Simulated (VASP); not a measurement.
# ScPt (Pm-3m) in VASP: further runs

The runs below take ScPt through single point, with r2SCAN+D3(BJ).

All numbers are computed with VASP 6.6.1; they aren't measurements. Logs are shortened: lines on timing, memory, paths and dates and some standing lists are left out, and cuts for length are marked.

## Step 1: The cell of the first run

The structure is cubic, space group Pm-3m (No. 221). Conventional cell: a = 3.355 Å, b = 3.355 Å, c = 3.355 Å, α = 90.00°, β = 90.00°, γ = 90.00°. Within 3.8 Å of Sc (site symmetry m-3m) lie 8 Pt at 2.91 Å and 6 Sc at 3.35 Å. Pt (site symmetry m-3m) has 8 Sc at 2.91 Å and 6 Pt at 3.35 Å within 3.8 Å.

## Step 2: Single point, r2SCAN+D3(BJ)

File POSCAR:

```
ScPt
1.0
    3.3549728074      0.0000000000      0.0000000000
    0.0000000000      3.3549728074      0.0000000000
    0.0000000000      0.0000000000      3.3549728074
Sc Pt
1 1
Direct
    0.5000000000      0.5000000000      0.5000000000
    0.0000000000      0.0000000000      0.0000000000
```

File INCAR.step1:

```
SYSTEM = ScPt
PREC = Accurate
ENCUT = 520
ISMEAR = 1
SIGMA = 0.1
LREAL = .FALSE.
LASPH = .TRUE.
NELM = 80
NBANDS = 18
GGA = PE
ALGO = Normal
EDIFF = 1E-4
LWAVE = .TRUE.
LCHARG = .FALSE.
```

File INCAR.step2:

```
SYSTEM = ScPt
PREC = Accurate
ENCUT = 520
EDIFF = 1E-6
ISMEAR = 1
SIGMA = 0.1
LREAL = .FALSE.
LASPH = .TRUE.
NELM = 80
ALGO = Normal
ISIF = 2
LWAVE = .FALSE.
LCHARG = .TRUE.
METAGGA = R2SCAN
LMIXTAU = .TRUE.
IVDW = 12
VDW_S6 = 1.0
VDW_S8 = 0.78981345
VDW_A1 = 0.49484001
VDW_A2 = 5.73083694
LELF = .TRUE.
LVHAR = .TRUE.
NBANDS = 18
ISTART = 1
```

File KPOINTS:

```
Automatic mesh
0
G
  9 9 9
  0 0 0
```

Potentials or basis: VASP PAW PBE potentials, release 64 (Sc_sv, Pt).

Command:

```
$ cat potpaw_PBE.64/Sc_sv/POTCAR potpaw_PBE.64/Pt/POTCAR > POTCAR
$ cp INCAR.step1 INCAR
$ mpirun -np 1 vasp_std > vasp.out
$ cp INCAR.step2 INCAR
$ mpirun -np 1 vasp_std > vasp.out
```

OUTCAR:

```text
SYSTEM = ScPt
   PREC = Accurate
   ENCUT = 520
   EDIFF = 1E-6
   ISMEAR = 1
   LREAL = .FALSE.
   LASPH = .TRUE.
   NELM = 80
   ISIF = 2
   METAGGA = R2SCAN
   IVDW = 12
   ISTART = 1
 IVDW          = 12

 ion  position               nearest neighbor table
   1  0.500  0.500  0.500-   2 2.91   2 2.91   2 2.91   2 2.91   2 2.91   2 2.91   2 2.91   2 2.91

   2  0.000  0.000  0.000-   1 2.91   1 2.91   1 2.91   1 2.91   1 2.91   1 2.91   1 2.91   1 2.91

  LATTYP: Found a simple cubic cell.
 ALAT       =     3.3549728074

  Lattice vectors:

 A1 = (   3.3549728074,   0.0000000000,   0.0000000000)
 A2 = (   0.0000000000,   3.3549728074,   0.0000000000)
 A3 = (   0.0000000000,   0.0000000000,   3.3549728074)

Analysis of symmetry for initial positions (statically):
=====================================================================
 Subroutine PRICEL returns:
 Original cell was already a primitive cell.

 Routine SETGRP: Setting up the symmetry group for a
 simple cubic supercell.

 Subroutine GETGRP returns: Found 48 space group operations
 (whereof 48 operations were pure point group operations)
 out of a pool of 48 trial point group operations.

The static configuration has the point symmetry O_h .

Analysis of symmetry for dynamics (positions and initial velocities):
=====================================================================
 Subroutine PRICEL returns:
 Original cell was already a primitive cell.

 Routine SETGRP: Setting up the symmetry group for a
 simple cubic supercell.

 Subroutine GETGRP returns: Found 48 space group operations
 (whereof 48 operations were pure point group operations)
 out of a pool of 48 trial point group operations.

The dynamic configuration has the point symmetry O_h .

 Subroutine INISYM returns: Found 48 space group operations
 (whereof 48 operations are pure point group operations),
 and found     1 'primitive' translations

----------------------------------------------------------------------------------------

                                     Primitive cell

  volume of cell :      37.7630

  direct lattice vectors                    reciprocal lattice vectors
     3.354972807  0.000000000  0.000000000     0.298065009  0.000000000  0.000000000
     0.000000000  3.354972807  0.000000000     0.000000000  0.298065009  0.000000000
     0.000000000  0.000000000  3.354972807     0.000000000  0.000000000  0.298065009

  length of vectors
     3.354972807  3.354972807  3.354972807     0.298065009  0.298065009  0.298065009

  position of ions in fractional coordinates (direct lattice)
     0.500000000  0.500000000  0.500000000
     0.000000000  0.000000000  0.000000000

  ion indices of the primitive-cell ions
   primitive index   ion index
                 1           1
                 2           2

----------------------------------------------------------------------------------------

 KPOINTS: Automatic mesh

Automatic generation of k-mesh.
 Grid dimensions read from file:
 generate k-points for:    9    9    9

 Generating k-lattice:

  Cartesian coordinates                     Fractional coordinates (reciprocal lattice)
     0.033118334  0.000000000  0.000000000     0.111111111  0.000000000  0.000000000
     0.000000000  0.033118334  0.000000000     0.000000000  0.111111111  0.000000000
     0.000000000  0.000000000  0.033118334     0.000000000  0.000000000  0.111111111

  Length of vectors
     0.033118334  0.033118334  0.033118334

  Shift w.r.t. Gamma in fractional coordinates (k-lattice)
     0.000000000  0.000000000  0.000000000

 Subroutine IBZKPT returns following result:
 ===========================================

 Found     35 irreducible k-points:

 Following reciprocal coordinates:
            Coordinates               Weight
  0.000000  0.000000  0.000000      1.000000
  0.111111  0.000000  0.000000      6.000000
  0.222222  0.000000  0.000000      6.000000
  0.333333  0.000000  0.000000      6.000000
  0.444444  0.000000  0.000000      6.000000
  0.111111  0.111111  0.000000     12.000000
[... 16 lines left out ...]
  0.333333  0.333333  0.111111     24.000000
  0.444444  0.333333  0.111111     48.000000
 [... further k-points ...]
   k-points           NKPTS =     35   k-points in BZ     NKDIM =     35   number of bands    NBANDS=     18
   number of dos      NEDOS =    301   number of ions     NIONS =      2
   total plane-waves  NPLWV =  21952
   dimension x,y,z NGX =    28 NGY =   28 NGZ =   28
   dimension x,y,z NGXF=    56 NGYF=   56 NGZF=   56
   ions per type =               1   1
   NGX,Y,Z   is equivalent  to a cutoff of  13.87, 13.87, 13.87 a.u.
   NGXF,Y,Z  is equivalent  to a cutoff of  27.75, 27.75, 27.75 a.u.
 SYSTEM =  ScPt
   PREC   = accura    normal or accurate (medium, high low for compatibility)
   ISTART =      1    job   : 0-new  1-cont  2-samecut
   ICHARG =      0    charge: 1-file 2-atom 10-const
   ISPIN  =      1    spin polarized calculation?
   LNONCOLLINEAR =      F non collinear calculations
   LSORBIT =      F    spin-orbit coupling
   LASPH  =      T    aspherical Exc in radial PAW
   ENCUT  =  520.0 eV  38.22 Ry    6.18 a.u.   6.24  6.24  6.24*2*pi/ulx,y,z
   NELM   =     80;   NELMIN=  2; NELMDL=  0     # of ELM steps
   EDIFF  = 0.1E-05   stopping-criterion for ELM
   LREAL  =      F    real-space projection
   EDIFFG = 0.1E-04   stopping-criterion for IOM
   NSW    =      0    number of steps for IOM
   IBRION =     -1    ionic relax: 0-MD 1-quasi-New 2-CG
   NFREE  =      0    steps in history (QN), initial steepest desc. (CG)
   ISIF   =      2    stress and relaxation
   ISYM   =      2    0-nonsym 1-usesym 2-fastsym
   POTIM  = 0.5000    time-step for ionic-motion
   TEBEG  =    0.0;   TEEND  =   0.0 temperature during run
   PSTRESS=    0.0 pullay stress
   NELECT =      21.0000    total number of electrons
   NUPDOWN=      -1.0000    fix difference up-down
   EMIN   =  10.00;   EMAX   =-10.00  energy-range for DOS
   EFERMI =   0.00;   METHOD = LEGACY
   ISMEAR =     1;   SIGMA  =   0.10  broadening in eV -4-tet -1-fermi 0-gaus
   EFERMI_NEDOS =   21; number of points for ismear=-14 and -15
   IALGO  =     38    algorithm
   IMIX   =      4    mixing-type and parameters
     AMIX     =   0.40;   BMIX     =  1.00
     AMIX_MAG =   1.60;   BMIX_MAG =  1.00
  volume/ion in A,a.u.               =      18.88       127.42
  Fermi-wavevector in a.u.,A,eV,Ry     =   1.346250  2.544043 24.659036  1.812388
  Thomas-Fermi vector in A             =   2.474097
   LORBIT       =      0    0 simple, 1 ext, 2 COOP (PROOUT), +10 PAW based schemes
   METAGGA = R2SCAN    functional components
   LHFCALC =     F    Hartree Fock is set to
   AEXX    =    0.0000 exact exchange contribution
   IVDW    =    12    specifies the selected vdW correction
   LEPSILON=     F    determine dielectric tensor
   LRPA    =     F    only Hartree local field effects (RPA)
 non-spin polarized calculation
 Methfessel and Paxton  Order N= 1 SIGMA  =   0.10
  energy-cutoff  :      520.00
  volume of cell :       37.76
 maximum number of plane-waves:      1029
 NGX is ok and might be reduce to    28
   NGX = 13   NGY = 13   NGZ = 13

 number of electron      21.0000004 magnetization

 Free energy of the ion-electron system (eV)
  ---------------------------------------------------
  ext. energy  EPLUGINS =         0.00000000
  ---------------------------------------------------
  free energy    TOTEN  =       -65.44765847 eV

  energy without entropy =      -65.44721167  energy(sigma->0) =      -65.44750953

 E-fermi :   6.9548     XC(G=0): -12.4682

 val. band max:        6.9366025310   @ k =   0.4444   0.3333   0.0000
 cond. band min:       7.0665328081   @ k =   0.4444   0.4444   0.2222
 fundamental gap:      0.1299302771
 Fermi energy:         6.9547838429

 k-point     1 :       0.0000    0.0000    0.0000
  band No.  band energies     occupation
      1     -45.0783      2.00000
      2     -22.6339      2.00000
      3     -22.6339      2.00000
      4     -22.6339      2.00000
      5      -0.9544      2.00000
      6       2.1930      2.00000
[... 10 lines left out ...]
     17      14.3336      0.00000
     18      14.3336      0.00000

 k-point     2 :       0.1111    0.0000    0.0000
  band No.  band energies     occupation
      1     -45.0765      2.00000
      2     -22.6550      2.00000
      3     -22.6327      2.00000
      4     -22.6327      2.00000
      5      -0.7373      2.00000
      6       2.2675      2.00000
[... 10 lines left out ...]
     17      15.0030      0.00000
     18      15.0030      0.00000

 k-point     3 :       0.2222    0.0000    0.0000
  band No.  band energies     occupation
      1     -45.0720      2.00000
      2     -22.7080      2.00000
      3     -22.6297      2.00000
      4     -22.6297      2.00000
      5      -0.1269      2.00000
      6       2.4704      2.00000
[... 10 lines left out ...]
     17      16.5276      0.00000
     18      16.5276      0.00000

 k-point     4 :       0.3333    0.0000    0.0000
  band No.  band energies     occupation
      1     -45.0668      2.00000
      2     -22.7677      2.00000
      3     -22.6263      2.00000
      4     -22.6263      2.00000
      5       0.7190      2.00000
      6       2.7335      2.00000
[... 10 lines left out ...]
     17      18.4040      0.00000
     18      18.4040      0.00000

 k-point     5 :       0.4444    0.0000    0.0000
  band No.  band energies     occupation
      1     -45.0634      2.00000
      2     -22.8063      2.00000
      3     -22.6240      2.00000
      4     -22.6240      2.00000
      5       1.4048      2.00000
      6       2.9311      2.00000
[... 10 lines left out ...]
     17      20.2286      0.00000
     18      20.2286      0.00000

 k-point     6 :       0.1111    0.1111    0.0000
  band No.  band energies     occupation
      1     -45.0747      2.00000
      2     -22.6559      2.00000
      3     -22.6510      2.00000
      4     -22.6314      2.00000
      5      -0.5261      2.00000
      6       2.3599      2.00000
[... 10 lines left out ...]
     17      14.1992      0.00000
     18      15.5135      0.00000

 k-point     7 :       0.2222    0.1111    0.0000
  band No.  band energies     occupation
      1     -45.0703      2.00000
      2     -22.7059      2.00000
      3     -22.6494      2.00000
      4     -22.6281      2.00000
      5       0.0644      2.00000
      6       2.5542      2.00000
[... 10 lines left out ...]
     17      15.4202      0.00000
     18      16.8159      0.00000

 k-point     8 :       0.3333    0.1111    0.0000
  band No.  band energies     occupation
      1     -45.0652      2.00000
      2     -22.7645      2.00000
      3     -22.6451      2.00000
      4     -22.6243      2.00000
      5       0.8730      2.00000
      6       2.7984      2.00000
[... 10 lines left out ...]
     17      16.9218      0.00000
     18      18.5442      0.00000
[... 229 lines left out ...]
     17      17.6516      0.00000
     18      18.9406      0.00000

 k-point    20 :       0.2222    0.2222    0.1111
  band No.  band energies     occupation
      1     -45.0644      2.00000
      2     -22.7025      2.00000
      3     -22.6927      2.00000
      4     -22.6434      2.00000
      5       0.7832      2.00000
      6       2.8398      2.00000
[... 10 lines left out ...]
     17      14.1458      0.00000
     18      16.4447      0.00000

 k-point    21 :       0.3333    0.2222    0.1111
  band No.  band energies     occupation
      1     -45.0596      2.00000
      2     -22.7539      2.00000
      3     -22.6907      2.00000
      4     -22.6384      2.00000
      5       1.4455      2.00000
      6       2.9152      2.00000
[... 10 lines left out ...]
     17      14.9117      0.00000
     18      17.5375      0.00000

 k-point    22 :       0.4444    0.2222    0.1111
  band No.  band energies     occupation
      1     -45.0564      2.00000
      2     -22.7899      2.00000
      3     -22.6867      2.00000
      4     -22.6352      2.00000
      5       1.9458      2.00000
      6       2.7894      2.00000
[... 10 lines left out ...]
     17      15.7785      0.00000
     18      18.5412      0.00000

 k-point    23 :       0.3333    0.3333    0.1111
  band No.  band energies     occupation
      1     -45.0550      2.00000
      2     -22.7485      2.00000
      3     -22.7411      2.00000
      4     -22.6329      2.00000
      5       1.8246      2.00000
      6       2.6650      2.00000
[... 10 lines left out ...]
     17      13.9221      0.00000
     18      18.0032      0.00000

 k-point    24 :       0.4444    0.3333    0.1111
  band No.  band energies     occupation
      1     -45.0520      2.00000
      2     -22.7796      2.00000
      3     -22.7389      2.00000
      4     -22.6293      2.00000
      5       2.0452      2.00000
      6       2.4221      2.00000
[... 10 lines left out ...]
     17      14.1185      0.00000
     18      17.0619      0.00000

 [... further k-points ...]

------------------------ aborting loop because EDIFF is reached ----------------------------------------

 Edisp (eV)   -0.53019

 E8    (eV) :    -0.2006

  FORCE on cell =-STRESS in cart. coord.  units (eV):
  Direction    XX          YY          ZZ          XY          YZ          ZX
  --------------------------------------------------------------------------------------
  -------------------------------------------------------------------------------------
  Total      -2.38225    -2.38225    -2.38225    -0.00000     0.00000    -0.00000
  in kB    -101.07222  -101.07222  -101.07222    -0.00000     0.00000    -0.00000
  external pressure =     -101.07 kB  Pullay stress =        0.00 kB

 VOLUME and BASIS-vectors are now :
 -----------------------------------------------------------------------------
  energy-cutoff  :      520.00
  volume of cell :       37.76
      direct lattice vectors                 reciprocal lattice vectors
     3.354972807  0.000000000  0.000000000     0.298065009  0.000000000  0.000000000
     0.000000000  3.354972807  0.000000000     0.000000000  0.298065009  0.000000000
     0.000000000  0.000000000  3.354972807     0.000000000  0.000000000  0.298065009

 POSITION                                       TOTAL-FORCE (eV/Angst)
 -----------------------------------------------------------------------------------
      1.67749      1.67749      1.67749         0.000000      0.000000      0.000000
      0.00000      0.00000      0.00000         0.000000      0.000000      0.000000
 -----------------------------------------------------------------------------------
    total drift:                                0.000000      0.000000      0.000000

  FREE ENERGIE OF THE ION-ELECTRON SYSTEM (eV)
  ---------------------------------------------------
  free  energy   TOTEN  =       -65.9778467514 eV

  energy  without entropy=      -65.9773999576  energy(sigma->0) =      -65.97769782
```

Run time: 97 s. Hardware: 1 thread of Intel Xeon 8259CL, shared host; peak memory 0.19 GiB.

What came out:

- Free energy: -65.9778 eV
- Pressure: -10.1 GPa
- Band gap on the k mesh: zero (an odd number of electrons rules out a gap without spin polarisation)
- Dispersion energy per atom: -0.265 eV

Levels at points of the mesh, in eV from the Fermi level:
```
           k point  band 8  band 9  band 10  band 11  band 12  band 13
(0.00, 0.00, 0.00)   -2.57   -2.57    -2.57     1.78     1.78     3.53
```

Caveat: the cell stands under tension; the PAW data sets were made with another functional, which shifts forces and pressure a little; spin-orbit coupling is left out, which moves the levels of the heavy elements.

## Step 3: Single point, r2SCAN+D3(BJ)

This run uses another cell than the first one, of 19.58 Å³/atom.

File POSCAR:

```
ScPt
1.0
    3.3958911426      0.0000000000      0.0000000000
    0.0000000000      3.3958911426      0.0000000000
    0.0000000000      0.0000000000      3.3958911426
Sc Pt
1 1
Direct
    0.5000000000      0.5000000000      0.5000000000
    0.0000000000      0.0000000000      0.0000000000
```

File INCAR.step1:

```
SYSTEM = ScPt
PREC = Accurate
ENCUT = 520
ISMEAR = 1
SIGMA = 0.1
LREAL = .False.
LASPH = .True.
NELM = 60
NBANDS = 18
GGA = PE
ALGO = Normal
EDIFF = 1E-4
LWAVE = .True.
LCHARG = .False.
```

File INCAR.step2:

```
SYSTEM = ScPt
PREC = Accurate
ENCUT = 520
EDIFF = 1E-7
ISMEAR = 1
SIGMA = 0.1
LREAL = .False.
LASPH = .True.
NELM = 60
ALGO = Normal
ISIF = 2
LWAVE = .False.
LCHARG = .False.
METAGGA = R2SCAN
LMIXTAU = .True.
IVDW = 12
VDW_S6 = 1.0
VDW_S8 = 0.78981345
VDW_A1 = 0.49484001
VDW_A2 = 5.73083694
NBANDS = 18
ISTART = 1
```

File KPOINTS:

```
Automatic mesh
0
Gamma
  9 9 9
  0 0 0
```

Potentials or basis: VASP PAW PBE potentials, release 64 (Sc_sv, Pt).

Command:

```
$ cat potpaw_PBE.64/Sc_sv/POTCAR potpaw_PBE.64/Pt/POTCAR > POTCAR
$ cp INCAR.step1 INCAR
$ mpirun -np 1 vasp_std > vasp.out
$ cp INCAR.step2 INCAR
$ mpirun -np 1 vasp_std > vasp.out
```

It took 95 s on 1 thread of Intel Xeon 8259CL, shared host; peak memory 0.19 GiB.

The run converged. Its results:

- Free energy: -65.8738 eV
- Pressure: -13.7 GPa
- Band gap on the k mesh: zero (an odd number of electrons rules out a gap without spin polarisation)
- Dispersion energy per atom: -0.255 eV

Levels at points of the mesh, in eV from the Fermi level:
```csv
k point,band 8,band 9,band 10,band 11,band 12,band 13
"(0.00, 0.00, 0.00)",-2.47,-2.47,-2.47,1.72,1.72,3.39
```

Caveat: the cell stands under tension; the PAW data sets were made with another functional, which shifts forces and pressure a little; spin-orbit coupling is left out, which moves the levels of the heavy elements.
